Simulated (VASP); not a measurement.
# MnAs: structure and properties in VASP, part 3 of 13

Aim: relax MnAs with LDA + U, compute its properties on that cell and hold them against experiment. The start is a computed cell from the Materials Project.

VASP 6.6.1, plane waves and PAW; the level of theory is named at each step.

Still holding for the runs below: The k-mesh is coarse for a metal. A U on the itinerant d states of such a compound is hard to justify; it moves the bands at the Fermi level and favours large moments.

So far, largest spin moment in the PAW sphere (μB): step 2 (magnetic order: ferromagnetic) 4.17; step 3 (magnetic order: antiferromagnetic within the cell) 4.14.

## Step 4: Magnetic order: antiferromagnetic, q = (0, 0, 1/2)

Level of this step: LDA, DFT+U (Mn d 5 eV), spin-polarised from an antiferromagnetic start; plane waves and PAW (Mn_pv, As) (VASP).

System of this step: MnAs. It takes space group P6_3/mmc (No. 194, hexagonal). Conventional cell: a = 3.747 Å, b = 3.747 Å, c = 5.716 Å, α = 90.00°, β = 90.00°, γ = 120.00°. Nearest to Mn lie 6 As at 2.59 Å and 2 Mn at 2.86 Å. As has 6 Mn at 2.59 Å nearest. Farther neighbours are not listed.

Next, a pattern with opposite moments, which needs a doubled cell; q is given in the reciprocal vectors of the primitive cell.

INCAR

```
SYSTEM = MnAs
PREC = Accurate
ENCUT = 400
EDIFF = 1E-06
NELM = 100
ISMEAR = 0
SIGMA = 0.05
LREAL = .FALSE.
ALGO = Normal
GGA = CA
NBANDS = 48
ISPIN = 2
MAGMOM = 4 -4 4 -4 0 0 0 0
LDAU = .TRUE.
LDAUTYPE = 2
LDAUL = 2 -1
LDAUU = 5 0
LDAUJ = 0 0
LDAUPRINT = 1
LASPH = .TRUE.
LMAXMIX = 4
LORBIT = 11
LWAVE = .FALSE.
LCHARG = .FALSE.
KPAR = 8
ISIF = 2
```

POSCAR

```
MnAs
1.0
    3.7474839740      0.0000000000      0.0000000000
   -1.8737419870      3.2454163217      0.0000000000
    0.0000000000      0.0000000000     11.4324585502
Mn As
4 4
Direct
    0.0000000000      0.0000000000      0.0000000000
    0.0000000000      0.0000000000      0.5000000000
    0.0000000000      0.0000000000      0.2500000000
    0.0000000000      0.0000000000      0.7500000000
    0.6666666700      0.3333333300      0.3750000000
    0.6666666700      0.3333333300      0.8750000000
    0.3333333300      0.6666666700      0.1250000000
    0.3333333300      0.6666666700      0.6250000000
```

KPOINTS

```
Automatic mesh
0
Gamma
7 7 2
0 0 0
```

Potentials, in the order of the species: Mn_pv and As (LDA family, release 64).

Launch:

```sh
mpirun -np 8 vasp_std
```

Log:

```text
[banner, memory and clock lines left out]
running    8 mpi-ranks, on    1 nodes
 distrk:  each k-point on    1 cores,    8 groups
 distr:  one band on    1 cores,    1 groups

 POSCAR found type information on POSCAR MnAs
 POSCAR found :  2 types and       8 ions
 [... a notice as in an earlier step ...]

 LDA part: xc-table for (Slater(with rela. corr.)+CA(PZ))
 , standard interpolation
 POSCAR, INCAR and KPOINTS ok, starting setup
 FFT: planning ... GRIDC
 FFT: planning ... GRID_SOFT
 FFT: planning ... GRID
 WAVECAR not read
 entering main loop
       N       E                     dE             d eps       ncg     rms          rms(c)
DAV:   1     0.719683006756E+03    0.71968E+03   -0.33956E+04  3560   0.136E+03
DAV:   2     0.110163599722E+02   -0.70867E+03   -0.68111E+03  3184   0.420E+02
DAV:   3    -0.476461139841E+02   -0.58662E+02   -0.56640E+02  3840   0.125E+02
DAV:   4    -0.498042380412E+02   -0.21581E+01   -0.21472E+01  3544   0.223E+01
DAV:   5    -0.498382737991E+02   -0.34036E-01   -0.34022E-01  3568   0.336E+00    0.221E+01
DAV:   6    -0.502369027195E+02   -0.39863E+00   -0.64286E+01  3536   0.692E+01    0.291E+01
DAV:   7    -0.502030310961E+02    0.33872E-01   -0.10605E+01  3320   0.244E+01    0.111E+01
DAV:   8    -0.500695669816E+02    0.13346E+00   -0.18617E+00  3928   0.108E+01    0.636E+00
DAV:   9    -0.500327410032E+02    0.36826E-01   -0.34917E-01  3968   0.368E+00    0.231E+00
DAV:  10    -0.500572457056E+02   -0.24505E-01   -0.78813E-02  3936   0.203E+00    0.684E-01
DAV:  11    -0.500582848828E+02   -0.10392E-02   -0.17590E-02  4024   0.706E-01    0.260E-01
DAV:  12    -0.500583876680E+02   -0.10279E-03   -0.14236E-03  3456   0.195E-01    0.961E-02
DAV:  13    -0.500584796350E+02   -0.91967E-04   -0.10491E-04  3792   0.628E-02    0.464E-02
DAV:  14    -0.500584956317E+02   -0.15997E-04   -0.22235E-05  3752   0.250E-02    0.193E-02
DAV:  15    -0.500584990483E+02   -0.34166E-05   -0.38422E-06  3384   0.145E-02    0.634E-03
DAV:  16    -0.500584993961E+02   -0.34781E-06   -0.19059E-06  2408   0.696E-03
   1 F= -.50058499E+02 E0= -.50057008E+02  d E =-.298350E-02  mag=     0.0000
```

The job ended after 42 s (8 MPI ranks of Intel Xeon Platinum 8375C at 2.90GHz (Ice Lake), shared host; peak memory 2.2 GiB).

Parts of OUTCAR (step 4):

```text
  LATTYP: Found a hexagonal cell.
 ALAT       =     3.7474839740
 C/A-ratio  =     3.0507024525

 Found     16 irreducible k-points:

   k-points           NKPTS =     16   k-points in BZ     NKDIM =     16   number of bands    NBANDS=     48

   dimension x,y,z NGX =    24 NGY =   24 NGZ =   80
   dimension x,y,z NGXF=    48 NGYF=   48 NGZF=  160

   ENCUT  =  400.0 eV  29.40 Ry    5.42 a.u.   6.11  6.11 18.64*2*pi/ulx,y,z

   NELECT =      72.0000    total number of electrons

atom =   1  type =  1  l = 2

 onsite density matrix

spin component  1

  0.9103  0.0000  0.0000  0.0199  0.0000
  0.0000  0.8957 -0.0000 -0.0000  0.0199
  0.0000 -0.0000  0.9164 -0.0000 -0.0000
  0.0199 -0.0000 -0.0000  0.8957 -0.0000
  0.0000  0.0199 -0.0000 -0.0000  0.9103

spin component  2

  0.0799 -0.0000 -0.0000 -0.0607 -0.0000
 -0.0000  0.1199  0.0000  0.0000 -0.0607
 -0.0000  0.0000  0.0585  0.0000 -0.0000
 -0.0607  0.0000  0.0000  0.1199 -0.0000
 -0.0000 -0.0607 -0.0000 -0.0000  0.0799

 occupancies and eigenvectors

  o =  0.0360  v =  0.0000  0.0000  0.0000  0.0000  0.0000  0.0000 -0.5861 -0.0000  0.0000 -0.8103      0.0000  0.0000  0.0000  0.0000  0.0000  0.0000  0.0000  0.0000  0.0000  0.0000
  o =  0.0360  v =  0.0000  0.0000  0.0000  0.0000  0.0000 -0.8103 -0.0000 -0.0000 -0.5861 -0.0000      0.0000  0.0000  0.0000  0.0000  0.0000  0.0000  0.0000  0.0000  0.0000  0.0000
  o =  0.0585  v =  0.0000  0.0000  0.0000  0.0000  0.0000 -0.0000  0.0000 -1.0000  0.0000  0.0000      0.0000  0.0000  0.0000  0.0000  0.0000  0.0000  0.0000  0.0000  0.0000  0.0000
  o =  0.1638  v =  0.0000  0.0000  0.0000  0.0000  0.0000  0.0000  0.8103  0.0000 -0.0000 -0.5861      0.0000  0.0000  0.0000  0.0000  0.0000  0.0000  0.0000  0.0000  0.0000  0.0000
  o =  0.1638  v =  0.0000  0.0000  0.0000  0.0000  0.0000  0.5861 -0.0000 -0.0000 -0.8103  0.0000      0.0000  0.0000  0.0000  0.0000  0.0000  0.0000  0.0000  0.0000  0.0000  0.0000
  o =  0.8818  v = -0.0000  0.8203 -0.0000  0.0000 -0.5719  0.0000  0.0000  0.0000  0.0000  0.0000      0.0000  0.0000  0.0000  0.0000  0.0000  0.0000  0.0000  0.0000  0.0000  0.0000
  o =  0.8818  v =  0.5719  0.0000 -0.0000 -0.8203 -0.0000  0.0000  0.0000  0.0000  0.0000  0.0000      0.0000  0.0000  0.0000  0.0000  0.0000  0.0000  0.0000  0.0000  0.0000  0.0000
  o =  0.9164  v = -0.0000  0.0000  1.0000 -0.0000  0.0000  0.0000  0.0000  0.0000  0.0000  0.0000      0.0000  0.0000  0.0000  0.0000  0.0000  0.0000  0.0000  0.0000  0.0000  0.0000
  o =  0.9242  v = -0.0000 -0.5719  0.0000 -0.0000 -0.8203  0.0000  0.0000  0.0000  0.0000  0.0000      0.0000  0.0000  0.0000  0.0000  0.0000  0.0000  0.0000  0.0000  0.0000  0.0000
  o =  0.9242  v =  0.8203 -0.0000  0.0000  0.5719 -0.0000  0.0000  0.0000  0.0000  0.0000  0.0000      0.0000  0.0000  0.0000  0.0000  0.0000  0.0000  0.0000  0.0000  0.0000  0.0000

atom =   2  type =  1  l = 2

 onsite density matrix

spin component  1

  0.0799 -0.0000  0.0000 -0.0607 -0.0000
 -0.0000  0.1199  0.0000  0.0000 -0.0607
  0.0000  0.0000  0.0585  0.0000 -0.0000
 -0.0607  0.0000  0.0000  0.1199  0.0000
 -0.0000 -0.0607 -0.0000  0.0000  0.0799

spin component  2

  0.9103  0.0000 -0.0000  0.0199  0.0000
  0.0000  0.8957 -0.0000 -0.0000  0.0199
 -0.0000 -0.0000  0.9164  0.0000 -0.0000
  0.0199 -0.0000  0.0000  0.8957 -0.0000
  0.0000  0.0199 -0.0000 -0.0000  0.9103

 occupancies and eigenvectors

  o =  0.0360  v = -0.0000  0.5861  0.0000 -0.0000  0.8103  0.0000  0.0000  0.0000  0.0000  0.0000      0.0000  0.0000  0.0000  0.0000  0.0000  0.0000  0.0000  0.0000  0.0000  0.0000
  o =  0.0360  v =  0.8103  0.0000  0.0000  0.5861  0.0000  0.0000  0.0000  0.0000  0.0000  0.0000      0.0000  0.0000  0.0000  0.0000  0.0000  0.0000  0.0000  0.0000  0.0000  0.0000
  o =  0.0585  v =  0.0000 -0.0000  1.0000  0.0000 -0.0000  0.0000  0.0000  0.0000  0.0000  0.0000      0.0000  0.0000  0.0000  0.0000  0.0000  0.0000  0.0000  0.0000  0.0000  0.0000
  o =  0.1638  v = -0.0000 -0.8103 -0.0000  0.0000  0.5861  0.0000  0.0000  0.0000  0.0000  0.0000      0.0000  0.0000  0.0000  0.0000  0.0000  0.0000  0.0000  0.0000  0.0000  0.0000
  o =  0.1638  v = -0.5861  0.0000  0.0000  0.8103 -0.0000  0.0000  0.0000  0.0000  0.0000  0.0000      0.0000  0.0000  0.0000  0.0000  0.0000  0.0000  0.0000  0.0000  0.0000  0.0000
  o =  0.8818  v =  0.0000  0.0000  0.0000  0.0000  0.0000  0.0000  0.8203 -0.0000 -0.0000 -0.5719      0.0000  0.0000  0.0000  0.0000  0.0000  0.0000  0.0000  0.0000  0.0000  0.0000
  o =  0.8818  v =  0.0000  0.0000  0.0000  0.0000  0.0000 -0.5719  0.0000 -0.0000  0.8203  0.0000      0.0000  0.0000  0.0000  0.0000  0.0000  0.0000  0.0000  0.0000  0.0000  0.0000
  o =  0.9164  v =  0.0000  0.0000  0.0000  0.0000  0.0000  0.0000 -0.0000 -1.0000 -0.0000 -0.0000      0.0000  0.0000  0.0000  0.0000  0.0000  0.0000  0.0000  0.0000  0.0000  0.0000
  o =  0.9242  v =  0.0000  0.0000  0.0000  0.0000  0.0000  0.0000  0.5719 -0.0000 -0.0000  0.8203      0.0000  0.0000  0.0000  0.0000  0.0000  0.0000  0.0000  0.0000  0.0000  0.0000
  o =  0.9242  v =  0.0000  0.0000  0.0000  0.0000  0.0000 -0.8203 -0.0000  0.0000 -0.5719 -0.0000      0.0000  0.0000  0.0000  0.0000  0.0000  0.0000  0.0000  0.0000  0.0000  0.0000

atom =   3  type =  1  l = 2

 onsite density matrix

spin component  1

  0.9103 -0.0000 -0.0000 -0.0199  0.0000
[...]
o =  0.0585  v =  0.0000 -0.0000 -1.0000 -0.0000  0.0000  0.0000  0.0000  0.0000  0.0000  0.0000      0.0000  0.0000  0.0000  0.0000  0.0000  0.0000  0.0000  0.0000  0.0000  0.0000
  o =  0.1638  v =  0.0000 -0.8103  0.0000  0.0000 -0.5861  0.0000  0.0000  0.0000  0.0000  0.0000      0.0000  0.0000  0.0000  0.0000  0.0000  0.0000  0.0000  0.0000  0.0000  0.0000
  o =  0.1638  v = -0.5861 -0.0000  0.0000 -0.8103 -0.0000  0.0000  0.0000  0.0000  0.0000  0.0000      0.0000  0.0000  0.0000  0.0000  0.0000  0.0000  0.0000  0.0000  0.0000  0.0000
  o =  0.8818  v =  0.0000  0.0000  0.0000  0.0000  0.0000  0.0000  0.8203  0.0000  0.0000  0.5719      0.0000  0.0000  0.0000  0.0000  0.0000  0.0000  0.0000  0.0000  0.0000  0.0000
  o =  0.8818  v =  0.0000  0.0000  0.0000  0.0000  0.0000 -0.5719  0.0000  0.0000 -0.8203  0.0000      0.0000  0.0000  0.0000  0.0000  0.0000  0.0000  0.0000  0.0000  0.0000  0.0000
  o =  0.9164  v =  0.0000  0.0000  0.0000  0.0000  0.0000  0.0000  0.0000 -1.0000 -0.0000 -0.0000      0.0000  0.0000  0.0000  0.0000  0.0000  0.0000  0.0000  0.0000  0.0000  0.0000
  o =  0.9242  v =  0.0000  0.0000  0.0000  0.0000  0.0000  0.0000 -0.5719 -0.0000 -0.0000  0.8203      0.0000  0.0000  0.0000  0.0000  0.0000  0.0000  0.0000  0.0000  0.0000  0.0000
  o =  0.9242  v =  0.0000  0.0000  0.0000  0.0000  0.0000  0.8203  0.0000  0.0000 -0.5719 -0.0000      0.0000  0.0000  0.0000  0.0000  0.0000  0.0000  0.0000  0.0000  0.0000  0.0000

 E-fermi :   6.6846

 spin component 1
 k-point     1 :       0.0000    0.0000    0.0000
  band No.  band energies     occupation
    ...
     29       4.4939      1.00000
     30       4.8963      1.00000
     31       4.8963      1.00000
     32       6.3690      1.00000
     33       6.3690      1.00000
     34       7.1146      0.00000
     35       7.1146      0.00000
     36       7.8876      0.00000
     37       8.0481      0.00000
     38       8.0481      0.00000
    ...

 k-point     2 :       0.1429   -0.0000    0.0000
  band No.  band energies     occupation
    ...
     31       4.8268      1.00000
     32       5.5604      1.00000
     33       5.8738      1.00000
     34       6.2569      1.00000
     35       6.4080      1.00000
     36       6.7614      0.01493
     37       7.7066      0.00000
     38       7.8110      0.00000
     39       7.9679      0.00000
     40       8.8541      0.00000
    ...

 k-point     3 :       0.2857   -0.0000    0.0000
  band No.  band energies     occupation
    ...
     32       4.6523      1.00000
     33       5.4195      1.00000
     34       5.4606      1.00000
     35       5.8834      1.00000
     36       5.9667      1.00000
     37       6.8859      0.00000
     38       7.4836      0.00000
     39       7.5681      0.00000
     40       8.8248      0.00000
     41       8.9595      0.00000
    ...

 k-point     4 :       0.4286   -0.0000    0.0000
  band No.  band energies     occupation
    ...
     32       4.5200      1.00000
     33       4.6218      1.00000
     34       4.7248      1.00000
     35       5.7104      1.00000
     36       5.9583      1.00000
     37       6.7499      0.03227
     38       7.3388      0.00000
     39       7.3469      0.00000
     40       8.6942      0.00000
     41       9.1297      0.00000
    ...

  Total        1.7543297      1.7543297      1.4816532      0.0000000      0.0000000      0.0000000
  in kB       20.2149173     20.2149173     17.0729005      0.0000000      0.0000000      0.0000000
  external PRESSURE =      19.1675783 kB  Pullay stress =       0.0000000 kB

  energy-cutoff  :      400.00
  volume of cell :      139.04
      direct lattice vectors                 reciprocal lattice vectors
     3.747483974  0.000000000  0.000000000     0.266845704  0.154063439  0.000000000
    -1.873741987  3.245416322  0.000000000     0.000000000  0.308126878  0.000000000
     0.000000000  0.000000000 11.432458550     0.000000000  0.000000000  0.087470249

 POSITION                                       TOTAL-FORCE (eV/Angst)
 -----------------------------------------------------------------------------------
      0.00000      0.00000      0.00000         0.000000      0.000000     -0.394341
      0.00000      0.00000      5.71623         0.000000      0.000000     -0.394341
      0.00000      0.00000      2.85811         0.000000      0.000000      0.394341
      0.00000      0.00000      8.57434         0.000000      0.000000      0.394341
      1.87374      1.08181      4.28717         0.000000     -0.000000      0.000000
      1.87374      1.08181     10.00340        -0.000000      0.000000      0.000000
     -0.00000      2.16361      1.42906        -0.000000      0.000000      0.000000
     -0.00000      2.16361      7.14529        -0.000000      0.000000      0.000000
 -----------------------------------------------------------------------------------
    total drift:                                0.000000     -0.000000      0.000000

  FREE ENERGIE OF THE ION-ELECTRON SYSTEM (eV)
  ---------------------------------------------------
  free  energy   TOTEN  =       -50.0584993961 eV

  energy  without entropy=      -50.0555158998  energy(sigma->0) =      -50.05700765

 total charge
# of ion       s       p       d       tot
------------------------------------------
    1        0.294   6.265   4.965  11.523
    2        0.294   6.265   4.965  11.523
    3        0.294   6.265   4.965  11.523
    4        0.294   6.265   4.965  11.523
    5        1.230   1.588   0.036   2.854
    6        1.230   1.588   0.036   2.854
    7        1.256   1.542   0.038   2.836
    8        1.256   1.542   0.038   2.836
--------------------------------------------------
tot          6.147  31.319  20.006  57.472

 magnetization (x)
# of ion       s       p       d       tot
------------------------------------------
    1        0.037   0.039   4.062   4.138
    2       -0.037  -0.039  -4.062  -4.138
    3        0.037   0.039   4.062   4.138
    4       -0.037  -0.039  -4.062  -4.138
    5        0.000   0.000   0.000   0.000
    6        0.000   0.000   0.000   0.000
    7        0.019  -0.229   0.009  -0.201
    8       -0.019   0.229  -0.009   0.201
--------------------------------------------------
tot          0.000   0.000  -0.000  -0.000

[... 2 parts as in an earlier step ...]

[... 6 further parts left out ...]
```

This step gave:

| Quantity | Value |
| --- | --- |
| electrons | 72 |
| bands | 48 |
| irreducible k-points | 16 |
| symmetry operations | 12 |
| free energy (TOTEN) | -50.0585 eV |
| energy at zero smearing | -50.0570 eV |
| Fermi energy | 6.685 eV |
| pressure | 1.917 GPa |

Spin moment in the PAW sphere by atom:

```csv
atom,spin moment in the PAW sphere (μB)
Mn1,4.14
Mn2,-4.14
Mn3,4.14
Mn4,-4.14
As5,0.00
As6,0.00
As7,-0.20
As8,0.20
```

Force by atom:

```csv
atom,x (eV/Å),y (eV/Å),z (eV/Å),size
Mn1,0.000,0.000,-0.394,0.394
Mn2,0.000,0.000,-0.394,0.394
Mn3,0.000,0.000,0.394,0.394
Mn4,0.000,0.000,0.394,0.394
As5,0.000,0.000,0.000,0.000
As6,0.000,0.000,0.000,0.000
As7,0.000,0.000,0.000,0.000
As8,0.000,0.000,0.000,0.000
```

The energy lies +66.1 meV an atom from the first pattern. The run ends antiferromagnetic with a largest moment of 4.14 μB, and the mesh shows no gap.

[end of part 3 of 13]

[Lines on the potential files, build, host, timing and source positions are cut from VASP's logs without a mark.]

[Logs are printed without paths, hosts, clocks, repeated set-up lines and the standing remarks that a program may print on its own settings, such as how far it seeks lower states.]

[Hosts, paths, dates, database ids (printed as entryN), source tags and the programs' standing remarks are cut or masked in the printed files.]

[A measured line is paired with the nearest computed mode of its activity, which favours agreement.]

[In band tables of VASP the shares of atoms and orbitals are scaled to a sum of 1 inside the atoms' spheres.]
